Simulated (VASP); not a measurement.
# MnRh (Pm-3m) in VASP: a series of runs

The runs below take MnRh through single point, with PBEsol.

Program: VASP 6.6.1. These are calculated values, not measurements. Logs are shortened: lines on timing, memory, paths and dates and some standing lists are left out, and cuts for length are marked.

**1. The cell of the first run**

Symmetry: Pm-3m, No. 221, cubic system. Conventional cell: a = 2.924 Å, b = 2.924 Å, c = 2.924 Å, α = 90.00°, β = 90.00°, γ = 90.00°. Within 3.3 Å of Mn (site symmetry m-3m) lie 8 Rh at 2.53 Å and 6 Mn at 2.92 Å. Rh (site symmetry m-3m) has 8 Mn at 2.53 Å and 6 Rh at 2.92 Å within 3.3 Å.

**2. Single point, PBEsol, collinear spin, ferromagnetic start (12.50 Å³/atom)**

Input file INCAR:

```
SYSTEM = MnRh
PREC = Accurate ; ENCUT = 520
EDIFF = 1E-7 ; ISMEAR = 0
SIGMA = 0.15 ; LREAL = .False.
LASPH = .True. ; NELM = 150
ALGO = Normal ; ISIF = 2
LWAVE = .False. ; LCHARG = .False.
ISPIN = 2 ; MAGMOM = 0.35 0.1
LORBIT = 11 ; NUPDOWN = 0.45
LMAXMIX = 4 ; GGA = PS
NBANDS = 25
```

Input file KPOINTS:

```
Automatic mesh
0
Gamma
  16 16 16
  0 0 0
```

Input file POSCAR:

```
MnRh
1.0
    2.9239397623      0.0000000000      0.0000000000
    0.0000000000      2.9239397623      0.0000000000
    0.0000000000      0.0000000000      2.9239397623
Mn Rh
1 1
Direct
    0.0000000000      0.0000000000      0.0000000000
    0.5000000000      0.5000000000      0.5000000000
```

Potentials or basis: VASP PAW PBE potentials, release 64 (Mn_pv, Rh_pv).

Run with:

```bash
$ cat potpaw_PBE.64/Mn_pv/POTCAR potpaw_PBE.64/Rh_pv/POTCAR > POTCAR
$ mpirun -np 1 vasp_std > vasp.out
```

OUTCAR:

```text
SYSTEM = MnRh
   PREC = Accurate
   ENCUT = 520
   EDIFF = 1E-7
   ISMEAR = 0
   LREAL = .False.
   LASPH = .True.
   NELM = 150
   ISIF = 2
   ISPIN = 2
   LORBIT = 11
   NUPDOWN = 0.45
   GGA = PS

 ion  position               nearest neighbor table
   1  0.000  0.000  0.000-   2 2.53   2 2.53   2 2.53   2 2.53   2 2.53   2 2.53   2 2.53   2 2.53

   2  0.500  0.500  0.500-   1 2.53   1 2.53   1 2.53   1 2.53   1 2.53   1 2.53   1 2.53   1 2.53

  LATTYP: Found a simple cubic cell.
 ALAT       =     2.9239397623

  Lattice vectors:

 A1 = (   2.9239397623,   0.0000000000,   0.0000000000)
 A2 = (   0.0000000000,   2.9239397623,   0.0000000000)
 A3 = (   0.0000000000,   0.0000000000,   2.9239397623)

Analysis of symmetry for initial positions (statically):
=====================================================================
 Subroutine PRICEL returns:
 Original cell was already a primitive cell.

 Routine SETGRP: Setting up the symmetry group for a
 simple cubic supercell.

 Subroutine GETGRP returns: Found 48 space group operations
 (whereof 48 operations were pure point group operations)
 out of a pool of 48 trial point group operations.

The static configuration has the point symmetry O_h .

Analysis of symmetry for dynamics (positions and initial velocities):
=====================================================================
 Subroutine PRICEL returns:
 Original cell was already a primitive cell.

 Routine SETGRP: Setting up the symmetry group for a
 simple cubic supercell.

 Subroutine GETGRP returns: Found 48 space group operations
 (whereof 48 operations were pure point group operations)
 out of a pool of 48 trial point group operations.

The dynamic configuration has the point symmetry O_h .

Analysis of structural, dynamic, and magnetic symmetry:
=====================================================================
 Subroutine PRICEL returns:
 Original cell was already a primitive cell.

 Routine SETGRP: Setting up the symmetry group for a
 simple cubic supercell.

 Subroutine GETGRP returns: Found 48 space group operations
 (whereof 48 operations were pure point group operations)
 out of a pool of 48 trial point group operations.

The overall configuration has the point symmetry O_h .

 Subroutine INISYM returns: Found 48 space group operations
 (whereof 48 operations are pure point group operations),
 and found     1 'primitive' translations

----------------------------------------------------------------------------------------

                                     Primitive cell

  volume of cell :      24.9980

  direct lattice vectors                    reciprocal lattice vectors
     2.923939762  0.000000000  0.000000000     0.342004310  0.000000000  0.000000000
     0.000000000  2.923939762  0.000000000     0.000000000  0.342004310  0.000000000
     0.000000000  0.000000000  2.923939762     0.000000000  0.000000000  0.342004310

  length of vectors
     2.923939762  2.923939762  2.923939762     0.342004310  0.342004310  0.342004310

  position of ions in fractional coordinates (direct lattice)
     0.000000000  0.000000000  0.000000000
     0.500000000  0.500000000  0.500000000

  ion indices of the primitive-cell ions
   primitive index   ion index
                 1           1
                 2           2

----------------------------------------------------------------------------------------

 KPOINTS: Automatic mesh

Automatic generation of k-mesh.
 Grid dimensions read from file:
 generate k-points for:   16   16   16

 Generating k-lattice:

  Cartesian coordinates                     Fractional coordinates (reciprocal lattice)
     0.021375269  0.000000000  0.000000000     0.062500000  0.000000000  0.000000000
     0.000000000  0.021375269  0.000000000     0.000000000  0.062500000  0.000000000
     0.000000000  0.000000000  0.021375269     0.000000000  0.000000000  0.062500000

  Length of vectors
     0.021375269  0.021375269  0.021375269

  Shift w.r.t. Gamma in fractional coordinates (k-lattice)
     0.000000000  0.000000000  0.000000000

 Subroutine IBZKPT returns following result:
 ===========================================

 Found    165 irreducible k-points:

 Following reciprocal coordinates:
            Coordinates               Weight
  0.000000  0.000000  0.000000      1.000000
  0.062500  0.000000  0.000000      6.000000
  0.125000  0.000000  0.000000      6.000000
  0.187500  0.000000  0.000000      6.000000
  0.250000  0.000000  0.000000      6.000000
  0.312500  0.000000  0.000000      6.000000
[... 16 lines left out ...]
  0.437500  0.125000  0.000000     24.000000
  0.500000  0.125000  0.000000     12.000000
 [... further k-points ...]
   k-points           NKPTS =    165   k-points in BZ     NKDIM =    165   number of bands    NBANDS=     25
   number of dos      NEDOS =    301   number of ions     NIONS =      2
   total plane-waves  NPLWV =  13824
   dimension x,y,z NGX =    24 NGY =   24 NGZ =   24
   dimension x,y,z NGXF=    48 NGYF=   48 NGZF=   48
   ions per type =               1   1
   NGX,Y,Z   is equivalent  to a cutoff of  13.65, 13.65, 13.65 a.u.
   NGXF,Y,Z  is equivalent  to a cutoff of  27.29, 27.29, 27.29 a.u.
 SYSTEM =  MnRh
   PREC   = accura    normal or accurate (medium, high low for compatibility)
   ISTART =      0    job   : 0-new  1-cont  2-samecut
   ICHARG =      2    charge: 1-file 2-atom 10-const
   ISPIN  =      2    spin polarized calculation?
   LNONCOLLINEAR =      F non collinear calculations
   LSORBIT =      F    spin-orbit coupling
   LASPH  =      T    aspherical Exc in radial PAW
   ENCUT  =  520.0 eV  38.22 Ry    6.18 a.u.   5.44  5.44  5.44*2*pi/ulx,y,z
   NELM   =    150;   NELMIN=  2; NELMDL= -5     # of ELM steps
   EDIFF  = 0.1E-06   stopping-criterion for ELM
   LREAL  =      F    real-space projection
   EDIFFG = 0.1E-05   stopping-criterion for IOM
   NSW    =      0    number of steps for IOM
   IBRION =     -1    ionic relax: 0-MD 1-quasi-New 2-CG
   NFREE  =      0    steps in history (QN), initial steepest desc. (CG)
   ISIF   =      2    stress and relaxation
   ISYM   =      2    0-nonsym 1-usesym 2-fastsym
   POTIM  = 0.5000    time-step for ionic-motion
   TEBEG  =    0.0;   TEEND  =   0.0 temperature during run
   PSTRESS=    0.0 pullay stress
   NELECT =      28.0000    total number of electrons
   NUPDOWN=       0.4500    fix difference up-down
   EMIN   =  10.00;   EMAX   =-10.00  energy-range for DOS
   EFERMI =   0.00;   METHOD = LEGACY
   ISMEAR =     0;   SIGMA  =   0.15  broadening in eV -4-tet -1-fermi 0-gaus
   EFERMI_NEDOS =   21; number of points for ismear=-14 and -15
   IALGO  =     38    algorithm
   IMIX   =      4    mixing-type and parameters
     AMIX     =   0.40;   BMIX     =  1.00
     AMIX_MAG =   1.60;   BMIX_MAG =  1.00
  volume/ion in A,a.u.               =      12.50        84.35
  Fermi-wavevector in a.u.,A,eV,Ry     =   1.700170  3.212856 39.328715  2.890579
  Thomas-Fermi vector in A             =   2.780354
   LORBIT       =     11    0 simple, 1 ext, 2 COOP (PROOUT), +10 PAW based schemes
   GGA     = PS    functional components
   LHFCALC =     F    Hartree Fock is set to
   AEXX    =    0.0000 exact exchange contribution
   IVDW    =     0    specifies the selected vdW correction
   LEPSILON=     F    determine dielectric tensor
   LRPA    =     F    only Hartree local field effects (RPA)
 spin polarized calculation
 Gauss-broadening in eV      SIGMA  =   0.15
  energy-cutoff  :      520.00
  volume of cell :       25.00
 maximum number of plane-waves:       695
 NGX is ok and might be reduce to    24
   NGX = 11   NGY = 11   NGZ = 11

 number of electron      27.9999998 magnetization       0.4499998

 Free energy of the ion-electron system (eV)
  ---------------------------------------------------
  ext. energy  EPLUGINS =         0.00000000
  ---------------------------------------------------
  free energy    TOTEN  =       -17.10474867 eV

  energy without entropy =      -17.04042985  energy(sigma->0) =      -17.07258926

 E-fermi :  11.1809     XC(G=0): -14.0670

 val. band max:       11.1780790745   @ k =   0.4375   0.3125   0.1250
 cond. band min:      11.0252417358   @ k =   0.3125   0.3125   0.2500
 fundamental gap:     -0.1528373388
 Fermi energy:        11.0240797439

 spin component 1

 k-point     1 :       0.0000    0.0000    0.0000
  band No.  band energies     occupation
      1     -37.0864      1.00000
      2     -37.0864      1.00000
      3     -37.0864      1.00000
      4     -35.5425      1.00000
      5     -35.5425      1.00000
      6     -35.5425      1.00000
[... 17 lines left out ...]
     24      31.3879      0.00000
     25      31.3879      0.00000
[... 621 lines left out ...]
      3     -37.0410      1.00000
      4     -35.7401      1.00000
      5     -35.5841      1.00000
      6     -35.5695      1.00000
[... 17 lines left out ...]
     24      30.4508      0.00000
     25      31.8148      0.00000

 [... further k-points ...]

 spin component 2

 k-point     1 :       0.0000    0.0000    0.0000
  band No.  band energies     occupation
      1     -36.5960      1.00000
      2     -36.5960      1.00000
      3     -36.5960      1.00000
      4     -35.5338      1.00000
      5     -35.5338      1.00000
      6     -35.5338      1.00000
[... 17 lines left out ...]
     24      31.3847      0.00000
     25      31.3847      0.00000
[... 621 lines left out ...]
      3     -36.5288      1.00000
      4     -35.7440      1.00000
      5     -35.5910      1.00000
      6     -35.5826      1.00000
[... 17 lines left out ...]
     24      30.4858      0.00000
     25      31.3452      0.00000

 [... further k-points ...]

------------------------ aborting loop because EDIFF is reached ----------------------------------------

  FORCE on cell =-STRESS in cart. coord.  units (eV):
  Direction    XX          YY          ZZ          XY          YZ          ZX
  --------------------------------------------------------------------------------------
  -------------------------------------------------------------------------------------
  Total       -0.6262607     -0.6262607     -0.6262607      0.0000000      0.0000000      0.0000000
  in kB      -40.1384403    -40.1384403    -40.1384403      0.0000000      0.0000000      0.0000000
  external PRESSURE =     -40.1384403 kB  Pullay stress =       0.0000000 kB

 VOLUME and BASIS-vectors are now :
 -----------------------------------------------------------------------------
  energy-cutoff  :      520.00
  volume of cell :       25.00
      direct lattice vectors                 reciprocal lattice vectors
     2.923939762  0.000000000  0.000000000     0.342004310  0.000000000  0.000000000
     0.000000000  2.923939762  0.000000000     0.000000000  0.342004310  0.000000000
     0.000000000  0.000000000  2.923939762     0.000000000  0.000000000  0.342004310

 POSITION                                       TOTAL-FORCE (eV/Angst)
 -----------------------------------------------------------------------------------
      0.00000      0.00000      0.00000         0.000000      0.000000      0.000000
      1.46197      1.46197      1.46197         0.000000      0.000000      0.000000
 -----------------------------------------------------------------------------------
    total drift:                                0.000000      0.000000     -0.000000

  FREE ENERGIE OF THE ION-ELECTRON SYSTEM (eV)
  ---------------------------------------------------
  free  energy   TOTEN  =       -17.1047486682 eV

  energy  without entropy=      -17.0404298471  energy(sigma->0) =      -17.07258926

 total charge

# of ion       s       p       d       tot
------------------------------------------
    1        0.372   6.328   5.100  11.800
    2        0.435   6.338   7.116  13.890
--------------------------------------------------
tot          0.807  12.666  12.216  25.689

 magnetization (x)

# of ion       s       p       d       tot
------------------------------------------
    1       -0.000   0.000   0.476   0.476
    2       -0.005  -0.008  -0.018  -0.030
--------------------------------------------------
tot         -0.005  -0.007   0.458   0.445
```

Run time: 2.3 min. Hardware: 1 thread of Intel Xeon 8481C, shared host; peak memory 0.28 GiB.

What came out:

```yaml
Free_energy: -17.1047 eV
Pressure: -4.0 GPa
Net_moment: 0.45 μB per cell
Site_moments: Mn +0.48; Rh -0.03 μB
Valence_electrons_inside_the_program's_atomic_spheres: Mn 11.80; Rh 13.89
```

Caveat: the cell stands under tension; the PAW data sets were made with another functional, which shifts forces and pressure a little; the total moment is fixed, so each spin has its own Fermi level and the state may be an excited one.

**3. Single point, PBEsol, collinear spin, ferromagnetic start (12.50 Å³/atom)**

Input file INCAR:

```
SYSTEM = MnRh
ALGO = Normal
EDIFF = 1E-6
ENCUT = 520
GGA = PS
ISIF = 2
ISMEAR = 0
ISPIN = 2
LASPH = .TRUE.
LCHARG = .TRUE.
LELF = .TRUE.
LMAXMIX = 4
LORBIT = 11
LREAL = .FALSE.
LVHAR = .TRUE.
LWAVE = .FALSE.
MAGMOM = 2.45 0.7
NBANDS = 25
NELM = 150
NUPDOWN = 3.15
PREC = Accurate
SIGMA = 0.15
```

Input file KPOINTS:

```
k-points
0
G
  16 16 16
  0 0 0
```

POSCAR is that of step 2.

Potentials or basis: VASP PAW PBE potentials, release 64 (Mn_pv, Rh_pv).

Run with:

```bash
$ cat potpaw_PBE.64/Mn_pv/POTCAR potpaw_PBE.64/Rh_pv/POTCAR > POTCAR
$ mpirun -np 1 vasp_std > vasp.out
```

It took 2 min on 1 thread of Intel Xeon 8481C, shared host; peak memory 0.27 GiB.

The run converged. Its results:

```
Free energy                                           : -17.7489 eV
Pressure                                              : 9.3 GPa
Net moment                                            : 3.15 μB per cell
Site moments                                          : Mn +2.79; Rh +0.30 μB
Valence electrons inside the program's atomic spheres : Mn 11.77; Rh 13.94
```

Caveat: the cell stands under pressure; the PAW data sets were made with another functional, which shifts forces and pressure a little; the total moment is fixed, so each spin has its own Fermi level and the state may be an excited one.

(Continued in part 2 of 2.)
